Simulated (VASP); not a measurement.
# BaMg2Sb2 (P-3m1) in VASP: single point with LDA

Aim: the single point of BaMg2Sb2 with LDA.

Everything below comes from runs of VASP 6.6.1. Logs are shortened: lines on timing, memory, paths and dates and some standing lists are left out, and cuts for length are marked.

## (1) The crystal as given

The structure is trigonal, space group P-3m1 (No. 164). The conventional cell has a = 4.770 Å, b = 4.770 Å, c = 8.100 Å, α = 90.00°, β = 90.00°, γ = 120.00°. Ba (site symmetry -3m) is surrounded by 6 Sb at 3.51 Å. Mg (site symmetry 3m) is surrounded by 4 Sb at 2.89 Å. Sb (site symmetry 3m) is surrounded by 4 Mg at 2.89 Å.

## (2) Single point, LDA

File INCAR:

```
SYSTEM = BaMg2Sb2
ALGO = Normal
EDIFF = 1E-6
ENCUT = 520
GGA = CA
ISIF = 2
ISMEAR = 0
LASPH = .TRUE.
LCHARG = .FALSE.
LREAL = .FALSE.
LWAVE = .FALSE.
NBANDS = 20
NELM = 100
PREC = Accurate
SIGMA = 0.01
```

File KPOINTS:

```
k-points
0
G
  6 6 2
  0 0 0
```

File POSCAR:

```
BaMg2Sb2
1.0
    4.7700000000      0.0000000000      0.0000000000
   -2.3850000000      4.1309411761      0.0000000000
    0.0000000000      0.0000000000      8.1000000000
Ba Mg Sb
1 2 2
Direct
    0.0000000000      0.0000000000      0.0000000000
    0.3333333333      0.6666666667      0.6247000000
    0.6666666667      0.3333333333      0.3753000000
    0.3333333333      0.6666666667      0.2680000000
    0.6666666667      0.3333333333      0.7320000000
```

Potentials or basis: VASP PAW LDA potentials, release 64 (Ba_sv, Mg, Sb).

On the command line:

```bash
$ cat potpaw_LDA.64/Ba_sv/POTCAR potpaw_LDA.64/Mg/POTCAR potpaw_LDA.64/Sb/POTCAR > POTCAR
$ mpirun -np 1 vasp_std > vasp.out
```

OUTCAR:

```text
SYSTEM = BaMg2Sb2
   EDIFF = 1E-6
   ENCUT = 520
   GGA = CA
   ISIF = 2
   ISMEAR = 0
   LASPH = .TRUE.
   LREAL = .FALSE.
   NELM = 100
   PREC = Accurate

 ion  position               nearest neighbor table
   1  0.000  0.000  0.000-   4 3.51   5 3.51   5 3.51   4 3.51   5 3.51   4 3.51   2 4.10   3 4.10
                             2 4.10   3 4.10   3 4.10   2 4.10
   2  0.333  0.667  0.625-   5 2.89   5 2.89   5 2.89   4 2.89   3 3.42   3 3.42   3 3.42   1 4.10
                             1 4.10   1 4.10
   3  0.667  0.333  0.375-   4 2.89   4 2.89   4 2.89   5 2.89   2 3.42   2 3.42   2 3.42   1 4.10
                             1 4.10   1 4.10
   4  0.333  0.667  0.268-   3 2.89   3 2.89   3 2.89   2 2.89   1 3.51   1 3.51   1 3.51
   5  0.667  0.333  0.732-   2 2.89   2 2.89   2 2.89   3 2.89   1 3.51   1 3.51   1 3.51

  LATTYP: Found a hexagonal cell.
 ALAT       =     4.7700000000
 C/A-ratio  =     1.6981132075

  Lattice vectors:

 A1 = (   4.7700000000,   0.0000000000,   0.0000000000)
 A2 = (  -2.3850000000,   4.1309411761,   0.0000000000)
 A3 = (   0.0000000000,   0.0000000000,   8.1000000000)

Analysis of symmetry for initial positions (statically):
=====================================================================
 Subroutine PRICEL returns:
 Original cell was already a primitive cell.

 Routine SETGRP: Setting up the symmetry group for a
 hexagonal supercell.

 Subroutine GETGRP returns: Found 12 space group operations
 (whereof 12 operations were pure point group operations)
 out of a pool of 24 trial point group operations.

The static configuration has the point symmetry D_3d.

Analysis of symmetry for dynamics (positions and initial velocities):
=====================================================================
 Subroutine PRICEL returns:
 Original cell was already a primitive cell.

 Routine SETGRP: Setting up the symmetry group for a
 hexagonal supercell.

 Subroutine GETGRP returns: Found 12 space group operations
 (whereof 12 operations were pure point group operations)
 out of a pool of 24 trial point group operations.

The dynamic configuration has the point symmetry D_3d.

 Subroutine INISYM returns: Found 12 space group operations
 (whereof 12 operations are pure point group operations),
 and found     1 'primitive' translations

----------------------------------------------------------------------------------------

                                     Primitive cell

  volume of cell :     159.6072

  direct lattice vectors                    reciprocal lattice vectors
     4.770000000  0.000000000  0.000000000     0.209643606  0.121037792  0.000000000
    -2.385000000  4.130941176  0.000000000     0.000000000  0.242075585  0.000000000
     0.000000000  0.000000000  8.100000000     0.000000000  0.000000000  0.123456790

  length of vectors
     4.770000000  4.770000000  8.100000000     0.242075585  0.242075585  0.123456790

  position of ions in fractional coordinates (direct lattice)
     0.000000000  0.000000000  0.000000000
     0.333333333  0.666666667  0.624700000
     0.666666667  0.333333333  0.375300000
     0.333333333  0.666666667  0.268000000
     0.666666667  0.333333333  0.732000000

  ion indices of the primitive-cell ions
   primitive index   ion index
                 1           1
                 2           2
                 3           3
                 4           4
                 5           5

----------------------------------------------------------------------------------------

 KPOINTS: k-points

Automatic generation of k-mesh.
 Grid dimensions read from file:
 generate k-points for:    6    6    2

 Generating k-lattice:

  Cartesian coordinates                     Fractional coordinates (reciprocal lattice)
     0.034940601  0.020172965  0.000000000     0.166666667  0.000000000  0.000000000
     0.000000000  0.040345931  0.000000000     0.000000000  0.166666667  0.000000000
     0.000000000  0.000000000  0.061728395     0.000000000  0.000000000  0.500000000

  Length of vectors
     0.040345931  0.040345931  0.061728395

  Shift w.r.t. Gamma in fractional coordinates (k-lattice)
     0.000000000  0.000000000  0.000000000

 Subroutine IBZKPT returns following result:
 ===========================================

 Found     14 irreducible k-points:

 Following reciprocal coordinates:
            Coordinates               Weight
  0.000000  0.000000  0.000000      1.000000
  0.166667 -0.000000  0.000000      6.000000
  0.333333 -0.000000  0.000000      6.000000
  0.500000  0.000000  0.000000      3.000000
  0.166667  0.166667  0.000000      6.000000
  0.333333  0.166667  0.000000     12.000000
  0.333333  0.333333  0.000000      2.000000
  0.000000  0.000000  0.500000      1.000000
  0.166667 -0.000000  0.500000      6.000000
  0.333333 -0.000000  0.500000      6.000000
  0.500000  0.000000  0.500000      3.000000
  0.166667  0.166667  0.500000      6.000000
  0.333333  0.166667  0.500000     12.000000
  0.333333  0.333333  0.500000      2.000000
   k-points           NKPTS =     14   k-points in BZ     NKDIM =     14   number of bands    NBANDS=     20
   number of dos      NEDOS =    301   number of ions     NIONS =      5
   total plane-waves  NPLWV =  77760
   dimension x,y,z NGX =    36 NGY =   36 NGZ =   60
   dimension x,y,z NGXF=    72 NGYF=   72 NGZF=  120
   ions per type =               1   2   2
   NGX,Y,Z   is equivalent  to a cutoff of  12.55, 12.55, 12.31 a.u.
   NGXF,Y,Z  is equivalent  to a cutoff of  25.09, 25.09, 24.63 a.u.
 SYSTEM =  BaMg2Sb2
   PREC   = accura    normal or accurate (medium, high low for compatibility)
   ISTART =      0    job   : 0-new  1-cont  2-samecut
   ICHARG =      2    charge: 1-file 2-atom 10-const
   ISPIN  =      1    spin polarized calculation?
   LNONCOLLINEAR =      F non collinear calculations
   LSORBIT =      F    spin-orbit coupling
   LASPH  =      T    aspherical Exc in radial PAW
   ENCUT  =  520.0 eV  38.22 Ry    6.18 a.u.   8.87  8.87 15.06*2*pi/ulx,y,z
   NELM   =    100;   NELMIN=  2; NELMDL= -5     # of ELM steps
   EDIFF  = 0.1E-05   stopping-criterion for ELM
   LREAL  =      F    real-space projection
   EDIFFG = 0.1E-04   stopping-criterion for IOM
   NSW    =      0    number of steps for IOM
   IBRION =     -1    ionic relax: 0-MD 1-quasi-New 2-CG
   NFREE  =      0    steps in history (QN), initial steepest desc. (CG)
   ISIF   =      2    stress and relaxation
   ISYM   =      2    0-nonsym 1-usesym 2-fastsym
   POTIM  = 0.5000    time-step for ionic-motion
   TEBEG  =    0.0;   TEEND  =   0.0 temperature during run
   PSTRESS=    0.0 pullay stress
   NELECT =      24.0000    total number of electrons
   NUPDOWN=      -1.0000    fix difference up-down
   EMIN   =  10.00;   EMAX   =-10.00  energy-range for DOS
   EFERMI =   0.00;   METHOD = LEGACY
   ISMEAR =     0;   SIGMA  =   0.01  broadening in eV -4-tet -1-fermi 0-gaus
   EFERMI_NEDOS =   21; number of points for ismear=-14 and -15
   IALGO  =     38    algorithm
   IMIX   =      4    mixing-type and parameters
     AMIX     =   0.40;   BMIX     =  1.00
     AMIX_MAG =   1.60;   BMIX_MAG =  1.00
  volume/ion in A,a.u.               =      31.92       215.42
  Fermi-wavevector in a.u.,A,eV,Ry     =   0.870551  1.645104 10.311309  0.757860
  Thomas-Fermi vector in A             =   1.989533
   LORBIT       =      0    0 simple, 1 ext, 2 COOP (PROOUT), +10 PAW based schemes
   GGA     = CA    functional components
   LHFCALC =     F    Hartree Fock is set to
   AEXX    =    0.0000 exact exchange contribution
   IVDW    =     0    specifies the selected vdW correction
   LEPSILON=     F    determine dielectric tensor
   LRPA    =     F    only Hartree local field effects (RPA)
 non-spin polarized calculation
 Gauss-broadening in eV      SIGMA  =   0.01
  energy-cutoff  :      520.00
  volume of cell :      159.61
 maximum number of plane-waves:      4335
 NGX is ok and might be reduce to    36
   NGX = 17   NGY = 17   NGZ = 31

 number of electron      23.9999998 magnetization

 Free energy of the ion-electron system (eV)
  ---------------------------------------------------
  ext. energy  EPLUGINS =         0.00000000
  ---------------------------------------------------
  free energy    TOTEN  =       -19.50114299 eV

  energy without entropy =      -19.50114299  energy(sigma->0) =      -19.50114299

 E-fermi :   3.3133     XC(G=0):  -8.7699

 val. band max:        3.2573581475   @ k =   0.0000   0.0000   0.0000
 cond. band min:       4.0087641514   @ k =   0.5000   0.0000   0.0000
 fundamental gap:      0.7514060039
 Fermi energy:         3.3132629735

 k-point     1 :       0.0000    0.0000    0.0000
  band No.  band energies     occupation
      1     -24.3949      2.00000
      2      -9.8053      2.00000
      3      -9.5650      2.00000
      4      -9.5650      2.00000
      5      -6.0164      2.00000
      6      -4.9884      2.00000
[... 12 lines left out ...]
     19       6.2040      0.00000
     20       7.2039      0.00000

 k-point     2 :       0.1667   -0.0000    0.0000
  band No.  band energies     occupation
      1     -24.3914      2.00000
      2      -9.7758      2.00000
      3      -9.6459      2.00000
      4      -9.5798      2.00000
      5      -5.8373      2.00000
      6      -4.9864      2.00000
[... 12 lines left out ...]
     19       6.8843      0.00000
     20       7.4224      0.00000

 k-point     3 :       0.3333   -0.0000    0.0000
  band No.  band energies     occupation
      1     -24.3843      2.00000
      2      -9.8005      2.00000
      3      -9.7111      2.00000
      4      -9.6091      2.00000
      5      -5.4268      2.00000
      6      -4.9951      2.00000
[... 12 lines left out ...]
     19       7.6127      0.00000
     20       8.5238      0.00000

 k-point     4 :       0.5000    0.0000    0.0000
  band No.  band energies     occupation
      1     -24.3807      2.00000
      2      -9.8702      2.00000
      3      -9.6806      2.00000
      4      -9.6235      2.00000
      5      -5.1045      2.00000
      6      -5.0845      2.00000
[... 12 lines left out ...]
     19       8.0417      0.00000
     20       8.0479      0.00000

 k-point     5 :       0.1667    0.1667    0.0000
  band No.  band energies     occupation
      1     -24.3861      2.00000
      2      -9.7456      2.00000
      3      -9.7315      2.00000
      4      -9.6164      2.00000
      5      -5.5414      2.00000
      6      -4.9853      2.00000
[... 12 lines left out ...]
     19       7.8418      0.00000
     20       8.0581      0.00000

 k-point     6 :       0.3333    0.1667    0.0000
  band No.  band energies     occupation
      1     -24.3807      2.00000
      2      -9.8296      2.00000
      3      -9.6857      2.00000
      4      -9.6634      2.00000
      5      -5.1734      2.00000
      6      -5.0072      2.00000
[... 12 lines left out ...]
     19       7.8677      0.00000
     20       8.0626      0.00000

 k-point     7 :       0.3333    0.3333    0.0000
  band No.  band energies     occupation
      1     -24.3790      2.00000
      2      -9.7704      2.00000
      3      -9.7704      2.00000
      4      -9.6685      2.00000
      5      -5.0208      2.00000
      6      -5.0208      2.00000
[... 12 lines left out ...]
     19       9.0531      0.00000
     20       9.0623      0.00000
[... 47 lines left out ...]
 k-point    10 :       0.3333   -0.0000    0.5000
  band No.  band energies     occupation
      1     -24.3843      2.00000
      2      -9.7992      2.00000
      3      -9.7133      2.00000
      4      -9.6090      2.00000
      5      -5.4194      2.00000
      6      -4.9939      2.00000
[... 12 lines left out ...]
     19       7.5198      0.00000
     20       8.8162      0.00000

 k-point    11 :       0.5000    0.0000    0.5000
  band No.  band energies     occupation
      1     -24.3807      2.00000
      2      -9.8687      2.00000
      3      -9.6815      2.00000
      4      -9.6234      2.00000
      5      -5.3181      2.00000
      6      -4.8454      2.00000
[... 12 lines left out ...]
     19       8.0560      0.00000
     20       9.0517      0.00000

 k-point    12 :       0.1667    0.1667    0.5000
  band No.  band energies     occupation
      1     -24.3861      2.00000
      2      -9.7443      2.00000
      3      -9.7348      2.00000
      4      -9.6163      2.00000
      5      -5.4539      2.00000
      6      -5.0815      2.00000
[... 12 lines left out ...]
     19       7.5055      0.00000
     20       7.6633      0.00000

 k-point    13 :       0.3333    0.1667    0.5000
  band No.  band energies     occupation
      1     -24.3807      2.00000
      2      -9.8283      2.00000
      3      -9.6867      2.00000
      4      -9.6632      2.00000
      5      -5.2642      2.00000
      6      -4.9108      2.00000
[... 12 lines left out ...]
     19       7.9343      0.00000
     20       8.2237      0.00000

 k-point    14 :       0.3333    0.3333    0.5000
  band No.  band energies     occupation
      1     -24.3790      2.00000
      2      -9.7697      2.00000
      3      -9.7697      2.00000
      4      -9.6691      2.00000
      5      -5.0317      2.00000
      6      -5.0317      2.00000
[... 12 lines left out ...]
     19       8.3596      0.00000
     20       8.3596      0.00000

------------------------ aborting loop because EDIFF is reached ----------------------------------------

  FORCE on cell =-STRESS in cart. coord.  units (eV):
  Direction    XX          YY          ZZ          XY          YZ          ZX
  --------------------------------------------------------------------------------------
  -------------------------------------------------------------------------------------
  Total       -1.4358888     -1.4358888     -1.5003960      0.0000000      0.0000000      0.0000000
  in kB      -14.4138163    -14.4138163    -15.0613563      0.0000000      0.0000000      0.0000000
  external PRESSURE =     -14.6296629 kB  Pullay stress =       0.0000000 kB

 VOLUME and BASIS-vectors are now :
 -----------------------------------------------------------------------------
  energy-cutoff  :      520.00
  volume of cell :      159.61
      direct lattice vectors                 reciprocal lattice vectors
     4.770000000  0.000000000  0.000000000     0.209643606  0.121037792  0.000000000
    -2.385000000  4.130941176  0.000000000     0.000000000  0.242075585  0.000000000
     0.000000000  0.000000000  8.100000000     0.000000000  0.000000000  0.123456790

 POSITION                                       TOTAL-FORCE (eV/Angst)
 -----------------------------------------------------------------------------------
      0.00000      0.00000      0.00000        -0.000000     -0.000000      0.000000
     -0.00000      2.75396      5.06007        -0.000000     -0.000000      0.008275
      2.38500      1.37698      3.03993        -0.000000     -0.000000     -0.008275
     -0.00000      2.75396      2.17080        -0.000000     -0.000000     -0.023471
      2.38500      1.37698      5.92920         0.000000      0.000000      0.023471
 -----------------------------------------------------------------------------------
    total drift:                                0.000000      0.000000     -0.000000

  FREE ENERGIE OF THE ION-ELECTRON SYSTEM (eV)
  ---------------------------------------------------
  free  energy   TOTEN  =       -19.5011429870 eV

  energy  without entropy=      -19.5011429870  energy(sigma->0) =      -19.50114299
```

Wall time 16 s (1 thread of Intel Xeon 6975P-C (Granite Rapids), shared host); peak memory 0.24 GiB.

What came out:

| Quantity | Value |
| --- | --- |
| Free energy | -19.5011 eV |
| Pressure | -1.5 GPa |
| Largest force | 0.023 eV/Å |
| Band gap on the k mesh | 0.75 eV, indirect (least direct gap 1.43 eV) |

Forces in eV/Å, atoms in the order of the input:
```
Ba   0.000  0.000  0.000
Mg   0.000  0.000  0.008
Mg   0.000  0.000 -0.008
Sb   0.000  0.000 -0.023
Sb   0.000  0.000  0.023
```

Caveat: spin-orbit coupling is left out, which moves the levels of the heavy elements. A k mesh can miss the band edges.
